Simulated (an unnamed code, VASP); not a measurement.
**Al15NiPt8: VASP beside the unnamed code**

Wanted: the spread between two codes on one cell, functional and k mesh. The structure shown is the end of the VASP relaxation below.

Program: the unnamed code. Level of theory: plane waves, with VASP 6.6.1 beside it; single point at r2SCAN. Results are calculated unless marked as measured.

## (1) Starting point

The cell holds 24 atoms: 8 Pt, 1 Ni and 15 Al. Its edges and angles: a = 8.340 Å, b = 8.340 Å, c = 8.340 Å, α = 60.0°, β = 60.0°, γ = 60.0°. It derives from Al2Pt. Nearest the centre at fractional (0.375, 0.375, 0.375): Ni9 at 0.00 Å, Pt6 at 2.54 Å, Pt4 at 2.54 Å, Pt7 at 2.54 Å, Pt8 at 2.54 Å, Al19 at 2.94 Å, Al23 at 2.94 Å, Al20 at 2.94 Å.

## (2) VASP: relaxation, r2SCAN

This run makes the geometry at which the two programs are then compared.

Lines of VASP's logs that name or quote its potential files are left out.

Input file INCAR:

```
SYSTEM = Al15NiPt8
PREC = Normal
ENCUT = 300
EDIFF = 1E-05
NELM = 120
ISMEAR = 1
SIGMA = 0.2
LREAL = Auto
ALGO = Normal
METAGGA = R2SCAN
LASPH = .TRUE.
NBANDS = 105
ISPIN = 2
MAGMOM = 0 0 0 0.6 0 0 0.6 0.6 0.6 0 0 0 0 0 0 0 0 0 0 0 0 0 0 0
LMAXMIX = 4
LORBIT = 11
LWAVE = .FALSE.
LCHARG = .TRUE.
KPAR = 4
IBRION = 2
NSW = 50
ISIF = 2
EDIFFG = -0.03
POTIM = 0.4
MAXMIX = 40
ISYM = 2
```

Input file POSCAR:

```
Al15NiPt8
1.0
    0.0000000000      5.8975324634      5.8975324634
    5.8975324634      0.0000000000      5.8975324634
    5.8975324634      5.8975324634      0.0000000000
Pt Ni Al
8 1 15
Direct
    0.0000000000      0.0000000000      0.0000000000
    0.0000000000      0.0000000000      0.5000000000
    0.0000000000      0.5000000000      0.0000000000
    0.0000000000      0.5000000000      0.5000000000
    0.5000000000      0.0000000000      0.0000000000
    0.5000000000      0.0000000000      0.5000000000
    0.5000000000      0.5000000000      0.0000000000
    0.5000000000      0.5000000000      0.5000000000
    0.3750000000      0.3750000000      0.3750000000
    0.3750000000      0.3750000000      0.8750000000
    0.3750000000      0.8750000000      0.3750000000
    0.3750000000      0.8750000000      0.8750000000
    0.8750000000      0.3750000000      0.3750000000
    0.8750000000      0.3750000000      0.8750000000
    0.8750000000      0.8750000000      0.3750000000
    0.8750000000      0.8750000000      0.8750000000
    0.1250000000      0.1250000000      0.1250000000
    0.1250000000      0.1250000000      0.6250000000
    0.1250000000      0.6250000000      0.1250000000
    0.1250000000      0.6250000000      0.6250000000
    0.6250000000      0.1250000000      0.1250000000
    0.6250000000      0.1250000000      0.6250000000
    0.6250000000      0.6250000000      0.1250000000
    0.6250000000      0.6250000000      0.6250000000
```

Input file KPOINTS:

```
Automatic mesh
0
Gamma
4 4 4
0 0 0
```

PAW data sets: Pt, Ni and Al (PBE family, release 64).

On the command line:

```sh
$ mpirun -np 4 vasp_std
```

Numbers of over 12 decimals in the logs are rounded to 6 here.

Output:

```text
[banner, memory and clock lines left out]
running    4 mpi-ranks, on    1 nodes
 distrk:  each k-point on    1 cores,    4 groups
 distr:  one band on    1 cores,    1 groups

 POSCAR found type information on POSCAR PtNiAl
 POSCAR found :  3 types and      24 ions
|                                                                             |
|               ----> ADVICE to this user running VASP <----                  |
|                                                                             |
|     You enforced a specific xc type in the INCAR file but a different       |
|     [... a line on the potential file left out ...]
|     I HOPE YOU KNOW WHAT YOU ARE DOING!                                     |
|                                                                             |

 LDA part: xc-table for (None), standard interpolation
 POSCAR, INCAR and KPOINTS ok, starting setup
 FFT: planning ... GRIDC
 FFT: planning ... GRID_SOFT
 FFT: planning ... GRID
 WAVECAR not read
 entering main loop
       N       E                     dE             d eps       ncg     rms          rms(c)
DAV:   1    -0.159484314518E+02   -0.15948E+02   -0.40904E+04  5460   0.754E+02
DAV:   2    -0.551534288234E+03   -0.53559E+03   -0.49295E+03  5958   0.183E+02
DAV:   3    -0.582125752637E+03   -0.30591E+02   -0.29307E+02  6504   0.439E+01
DAV:   4    -0.582743266026E+03   -0.61751E+00   -0.61486E+00  6615   0.789E+00
DAV:   5    -0.582761079563E+03   -0.17814E-01   -0.17805E-01  6656   0.123E+00    0.419E+01
DAV:   6    -0.600514958216E+03   -0.17754E+02   -0.54577E+02  6926   0.147E+02    0.947E+01
DAV:   7    -0.570241914620E+03    0.30273E+02   -0.76772E+01  6339   0.233E+01    0.349E+01
DAV:   8    -0.548651611573E+03    0.21590E+02   -0.34533E+01  7015   0.276E+01    0.134E+01
DAV:   9    -0.561227886760E+03   -0.12576E+02   -0.23721E+01  7182   0.718E+01    0.594E+01
DAV:  10    -0.547165122054E+03    0.14063E+02   -0.34354E+01  7144   0.140E+01    0.635E+00
DAV:  11    -0.547103499960E+03    0.61622E-01   -0.10164E+00  5946   0.304E+00    0.379E+00
DAV:  12    -0.547249045977E+03   -0.14555E+00   -0.24864E-01  6457   0.386E+00    0.447E+00
DAV:  13    -0.547124616770E+03    0.12443E+00   -0.85141E-02  7446   0.319E+00    0.246E+00
DAV:  14    -0.547098411839E+03    0.26205E-01   -0.40958E-02  8016   0.131E+00    0.989E-01
DAV:  15    -0.547094887401E+03    0.35244E-02   -0.94304E-03  8262   0.462E-01    0.454E-01
DAV:  16    -0.547094708764E+03    0.17864E-03   -0.14923E-03  6443   0.127E-01    0.285E-01
DAV:  17    -0.547094350475E+03    0.35829E-03   -0.74043E-04  8069   0.148E-01    0.118E-01
DAV:  18    -0.547094425976E+03   -0.75501E-04   -0.29693E-04  7238   0.773E-02    0.654E-02
DAV:  19    -0.547094458362E+03   -0.32385E-04   -0.13719E-04  6644   0.581E-02    0.274E-02
DAV:  20    -0.547094471283E+03   -0.12921E-04   -0.23642E-05  3954   0.226E-02    0.237E-02
DAV:  21    -0.547094471449E+03   -0.16620E-06   -0.10030E-05  3312   0.194E-02
   1 F= -.54709447E+03 E0= -.54708631E+03  d E =-.547094E+03  mag=     0.0006
 curvature:   0.00 expect dE= 0.000E+00 dE for cont linesearch  0.000E+00
 trial: gam= 0.00000 g(F)=  0.779E-02 g(S)=  0.000E+00 ort = 0.000E+00 (trialstep = 0.100E+01)
 search vector abs. value=  0.779E-02
 bond charge predicted
       N       E                     dE             d eps       ncg     rms          rms(c)
DAV:   1    -0.547097911196E+03   -0.34399E-02   -0.94846E-01  5489   0.212E+00    0.135E-01
DAV:   2    -0.547102349779E+03   -0.44386E-02   -0.19383E-02  8089   0.763E-01    0.525E-01
DAV:   3    -0.547100708522E+03    0.16413E-02   -0.29705E-03  7338   0.427E-01    0.113E-01
DAV:   4    -0.547100667555E+03    0.40967E-04   -0.39750E-04  6684   0.527E-02    0.833E-02
DAV:   5    -0.547100615663E+03    0.51892E-04   -0.11537E-04  7186   0.604E-02    0.270E-02
DAV:   6    -0.547100609791E+03    0.58723E-05   -0.22633E-05  4452   0.128E-02
   2 F= -.54710061E+03 E0= -.54709225E+03  d E =-.613834E-02  mag=     0.0006
 trial-energy change:   -0.006138  1 .order   -0.006118   -0.007789   -0.004448
 step:   2.3314(harm=  2.3314)  dis= 0.01048  next Energy=  -547.103551 (dE=-0.908E-02)
 bond charge predicted
       N       E                     dE             d eps       ncg     rms          rms(c)
DAV:   1    -0.547098793916E+03    0.18217E-02   -0.16800E+00  5472   0.282E+00    0.180E-01
DAV:   2    -0.547103454371E+03   -0.46605E-02   -0.22708E-02  6526   0.554E-01    0.235E-02
DAV:   3    -0.547103581831E+03   -0.12746E-03   -0.11236E-03  6956   0.989E-02    0.196E-02
DAV:   4    -0.547103585034E+03   -0.32032E-05   -0.41887E-05  5396   0.274E-02
   3 F= -.54710359E+03 E0= -.54709499E+03  d E =-.911358E-02  mag=     0.0001
 curvature:  -1.17 expect dE=-0.255E-03 dE for cont linesearch -0.722E-07
 trial: gam= 0.02532 g(F)=  0.219E-03 g(S)=  0.000E+00 ort = 0.220E-04 (trialstep = 0.127E+01)
 search vector abs. value=  0.225E-03
 reached required accuracy - stopping structural energy minimisation
```

Parts of OUTCAR (step 2):

```text
ion  position               nearest neighbor table
   1  0.000  0.000  0.000-  12 2.55  14 2.55  15 2.55  18 2.55  19 2.55  21 2.55  17 2.55  16 2.55

  LATTYP: Found a face centered cubic cell.
 ALAT       =    11.7950649268

 Subroutine GETGRP returns: Found 24 space group operations
 (whereof  6 operations were pure point group operations)

The static configuration has the point symmetry C_3v.
 The point group associated with its full space group is T_d .

 Found     13 irreducible k-points:

   k-points           NKPTS =     13   k-points in BZ     NKDIM =     13   number of bands    NBANDS=    105

   dimension x,y,z NGX =    36 NGY =   36 NGZ =   36
   dimension x,y,z NGXF=    72 NGYF=   72 NGZF=   72

   ENCUT  =  300.0 eV  22.05 Ry    4.70 a.u.  11.78 11.78 11.78*2*pi/ulx,y,z

   NELECT =     135.0000    total number of electrons

 k-points in reciprocal lattice and weights: Automatic mesh
   0.00000000  0.00000000  0.00000000       0.016
   0.25000000  0.00000000  0.00000000       0.094
   0.00000000  0.25000000  0.00000000       0.031
   0.50000000  0.00000000  0.00000000       0.047
   0.00000000  0.50000000  0.00000000       0.016
   0.25000000  0.25000000  0.00000000       0.094
   0.50000000  0.25000000  0.00000000       0.094
   0.00000000  0.50000000  0.25000000       0.094
   0.25000000  0.00000000  0.50000000       0.188
  -0.25000000  0.25000000  0.00000000       0.094
   0.25000000  0.00000000 -0.25000000       0.094
   0.50000000  0.50000000  0.00000000       0.047
  -0.25000000  0.50000000  0.25000000       0.094

 average (electrostatic) potential at core
       1 -72.1005       2 -72.1005       3 -72.1005       4 -72.0713       5 -72.1005
       6 -72.0713       7 -72.0713       8 -72.0713       9 -88.4289      10 -75.4560
      11 -75.4560      12 -75.4560      13 -75.4560      14 -75.4560      15 -75.4560
      16 -75.3225      17 -75.2931      18 -75.4211      19 -75.4211      20 -75.4211
      21 -75.4211      22 -75.4211      23 -75.4211      24 -75.4766

 E-fermi :   7.7921

 spin component 1
 k-point     1 :       0.0000    0.0000    0.0000
  band No.  band energies     occupation
    ...
     62       6.4611      1.00000
     63       6.4611      1.00000
     64       6.8110      1.00000
     65       6.8110      1.00000
     66       6.8112      1.00000
     67       8.7911     -0.00000
     68       8.7911     -0.00000
     69       8.7911     -0.00000
     70       9.2872     -0.00000
     71       9.2872     -0.00000
    ...

 k-point     2 :       0.2500    0.0000    0.0000
  band No.  band energies     occupation
    ...
     62       6.6382      1.00000
     63       6.6386      1.00000
     64       6.9179      1.00000
     65       6.9864      1.00000
     66       6.9864      1.00000
     67       8.2090     -0.00602
     68       8.2091     -0.00602
     69       8.3712     -0.00017
     70       8.6000     -0.00000
     71       8.8631     -0.00000
    ...

 k-point     3 :       0.0000    0.2500    0.0000
  band No.  band energies     occupation
    ...
     62       6.6383      1.00000
     63       6.6387      1.00000
     64       6.9179      1.00000
     65       6.9864      1.00000
     66       6.9864      1.00000
     67       8.2091     -0.00602
     68       8.2091     -0.00602
     69       8.3711     -0.00017
     70       8.6000     -0.00000
     71       8.8631     -0.00000
    ...

 k-point     4 :       0.5000    0.0000    0.0000
  band No.  band energies     occupation
    ...
     66       7.2069      1.00014
     67       7.4456      1.01716
     68       7.4607      1.02046
     69       7.6067      1.01583
     70       7.6067      1.01582
     71       8.1564     -0.01361
     72       8.1564     -0.01361
     73       8.2447     -0.00312
     74      10.2626     -0.00000
     75      10.2626     -0.00000
    ...

 k-point     5 :       0.0000    0.5000    0.0000
  band No.  band energies     occupation
    ...
     66       7.2069      1.00014
     67       7.4456      1.01715
     68       7.4607      1.02045
     69       7.6066      1.01583
     70       7.6066      1.01583
     71       8.1564     -0.01361
     72       8.1565     -0.01361
     73       8.2447     -0.00312
     74      10.2626     -0.00000
     75      10.2626     -0.00000
    ...

 k-point     6 :       0.2500    0.2500    0.0000
  band No.  band energies     occupation
    ...
     62       6.6242      1.00000
     63       6.6242      1.00000
     64       6.7651      1.00000
     65       7.1541      1.00003
     66       7.1542      1.00003
     67       7.8919      0.13051
     68       7.8919      0.13049
     69       8.2243     -0.00459
     70       8.3814     -0.00013
     71       8.9699     -0.00000
    ...

  Total       -3.6242499     -3.6242499     -3.6242499     -0.0004032     -0.0004032      0.0004032
  in kB      -14.1542772    -14.1542772    -14.1542772     -0.0015749     -0.0015749      0.0015749
  external PRESSURE =     -14.1542772 kB  Pullay stress =       0.0000000 kB

  energy-cutoff  :      300.00
  volume of cell :      410.24
      direct lattice vectors                 reciprocal lattice vectors
     0.000000000  5.897532463  5.897532463    -0.084781220  0.084781220  0.084781220
     5.897532463  0.000000000  5.897532463     0.084781220 -0.084781220  0.084781220
     5.897532463  5.897532463  0.000000000     0.084781220  0.084781220 -0.084781220

 POSITION                                       TOTAL-FORCE (eV/Angst)
 -----------------------------------------------------------------------------------
      0.00167      0.00167      0.00167        -0.006536     -0.006522     -0.006536
      2.94710      2.94710      0.00167         0.006522      0.006536     -0.006536
      2.94710      0.00167      2.94710         0.006516     -0.006516      0.006516
      5.88905      2.95724      2.95725         0.010295     -0.010295     -0.010288
      0.00167      2.94710      2.94710        -0.006536      0.006536      0.006522
      2.95725      5.88905      2.95725        -0.010255      0.010255     -0.010255
      2.95725      2.95724      5.88905        -0.010288     -0.010295      0.010295
      5.88905      5.88905      5.88905         0.010295      0.010288      0.010295
      4.42315      4.42315      4.42315         0.000039     -0.000039      0.000039
      7.37192      7.37192      4.42677        -0.000009      0.000009      0.022631
      7.37192      4.42677      7.37192         0.000004      0.022639      0.000004
     10.31706      7.37192      7.37192        -0.022639     -0.000004      0.000004
      4.42677      7.37192      7.37192         0.022631      0.000009     -0.000009
      7.37192     10.31706      7.37192        -0.000009     -0.022631     -0.000009
      7.37192      7.37192     10.31706         0.000004     -0.000004     -0.022639
     10.32068     10.32068     10.32068        -0.000009      0.000009     -0.000009
      1.47438      1.47438      1.47438        -0.000006      0.000006     -0.000006
      4.42315      4.42315      1.48486        -0.000008      0.000008      0.011704
      4.42315      1.48486      4.42315         0.000002      0.011727      0.000002
      7.36144      4.42315      4.42315        -0.011727     -0.000002      0.000002
      1.48486      4.42315      4.42315         0.011704      0.000008     -0.000008
      4.42315      7.36144      4.42315        -0.000008     -0.011704     -0.000008
      4.42315      4.42315      7.36144         0.000002     -0.000002     -0.011727
      7.37191      7.37192      7.37191         0.000016     -0.000016      0.000016
 -----------------------------------------------------------------------------------
    total drift:                                0.000043     -0.000429      0.000032

  FREE ENERGIE OF THE ION-ELECTRON SYSTEM (eV)
  ---------------------------------------------------
  free  energy   TOTEN  =      -547.1035850340 eV

  energy  without entropy=     -547.0777888346  energy(sigma->0) =     -547.09498630

 reached required accuracy - stopping structural energy minimisation

 total charge
# of ion       s       p       d       tot
------------------------------------------
    1        0.834   0.742   8.150   9.726
    2        0.834   0.742   8.150   9.726
    3        0.834   0.742   8.150   9.726
    4        0.830   0.715   8.139   9.684
    5        0.834   0.742   8.150   9.726
    6        0.830   0.715   8.139   9.684
    7        0.830   0.715   8.139   9.684
    8        0.830   0.715   8.139   9.684
    9        0.457   0.359   8.361   9.177
   10        0.400   0.377   0.000   0.778
   11        0.400   0.377   0.000   0.778
   12        0.400   0.377   0.000   0.778
   13        0.400   0.377   0.000   0.778
   14        0.400   0.377   0.000   0.778
   15        0.400   0.377   0.000   0.778
   16        0.398   0.383   0.000   0.782
   17        0.399   0.388   0.000   0.787
   18        0.405   0.374   0.000   0.780
   19        0.405   0.374   0.000   0.780
   20        0.405   0.374   0.000   0.780
   21        0.405   0.374   0.000   0.780
   22        0.405   0.374   0.000   0.780
   23        0.405   0.374   0.000   0.780
   24        0.387   0.376   0.000   0.763
--------------------------------------------------
tot         13.133  11.847  73.514  98.494

 magnetization (x)
# of ion       s       p       d       tot
------------------------------------------
    1       -0.000   0.000  -0.000   0.000
    2       -0.000   0.000  -0.000   0.000
    3       -0.000   0.000  -0.000   0.000
    4        0.000   0.000  -0.000   0.000
    5       -0.000   0.000  -0.000   0.000
    6        0.000   0.000   0.000   0.000
    7        0.000   0.000  -0.000   0.000
    8        0.000   0.000  -0.000   0.000
    9       -0.000  -0.000  -0.000  -0.000
   10        0.000   0.000   0.000   0.000
   11        0.000   0.000   0.000   0.000
   12        0.000   0.000   0.000   0.000
   13        0.000   0.000   0.000   0.000
   14        0.000   0.000   0.000   0.000
   15        0.000   0.000   0.000   0.000
   16        0.000   0.000   0.000   0.000
   17        0.000   0.000   0.000   0.000
   18       -0.000   0.000   0.000  -0.000
   19       -0.000   0.000   0.000  -0.000
   20       -0.000   0.000   0.000  -0.000
   21       -0.000   0.000   0.000  -0.000
   22       -0.000   0.000   0.000  -0.000
   23       -0.000   0.000   0.000  -0.000
   24        0.000   0.000   0.000   0.000
--------------------------------------------------
tot          0.000   0.000  -0.000  -0.000

[... 6 further parts left out ...]
```

CONTCAR:

```
Al15NiPt8
   1.00000000000000
     0.0000000000000000    5.8975324634000001    5.8975324634000001
     5.8975324634000001    0.0000000000000000    5.8975324634000001
     5.8975324634000001    5.8975324634000001    0.0000000000000000
  Pt              Ni              Al
     8     1    15
Direct
     0.0001414965782222    0.0001413096215348    0.0001414965782222
     0.0001414965782222    0.0001413096215348    0.4995756972220208
     0.0001415058540928    0.4995754824377215    0.0001415058540928
     0.0021567182867818    0.4992813758684145    0.4992809529224018
     0.4995756972220208    0.0001413096215348    0.0001414965782222
     0.4992805947977305    0.0021582156068085    0.4992805947977305
     0.4992809529224018    0.4992813758684145    0.0021567182867818
     0.4992809529224018    0.4992813758684145    0.4992809529224018
     0.3749998653955415    0.3750004038133754    0.3749998653955415
     0.3753072379014495    0.3753074023876964    0.8746926798554270
     0.3753069982322334    0.8746930098186522    0.3753069982322334
     0.3753069982322334    0.8746930098186522    0.8746929937168809
     0.8746926798554270    0.3753074023876964    0.3753072379014495
     0.8746926798554270    0.3753074023876964    0.8746926798554270
     0.8746929937168809    0.8746930098186522    0.3753069982322334
     0.8749999173038411    0.8750002480884767    0.8749999173038411
     0.1250001529540387    0.1249995411378838    0.1250001529540387
     0.1258884473324239    0.1258876221739473    0.6241119652468143
     0.1258884068060808    0.6241114930112562    0.1258884068060808
     0.1258884068060808    0.6241114930112562    0.6241116933765820
     0.6241119652468143    0.1258876221739473    0.1258884473324239
     0.6241119652468143    0.1258876221739473    0.6241119652468143
     0.6241116933765820    0.6241114930112562    0.1258884068060808
     0.6250001765762568    0.6249994702712295    0.6250001765762568
```

The moments of VASP's start collapse, so its state is non-magnetic. The run keeps the 6 symmetry operations of its start, so it cannot find a distortion of lower symmetry.

[end of part 1 of 2]

[Lines on the potential files, build, host, timing and source positions are cut from VASP's logs without a mark.]

[Logs are printed without paths, hosts, clocks, repeated set-up lines and the standing remarks that a program may print on its own settings, such as how far it seeks lower states.]

[Hosts, paths, dates, database ids (printed as entryN), source tags and the programs' standing remarks are cut or masked in the printed files.]
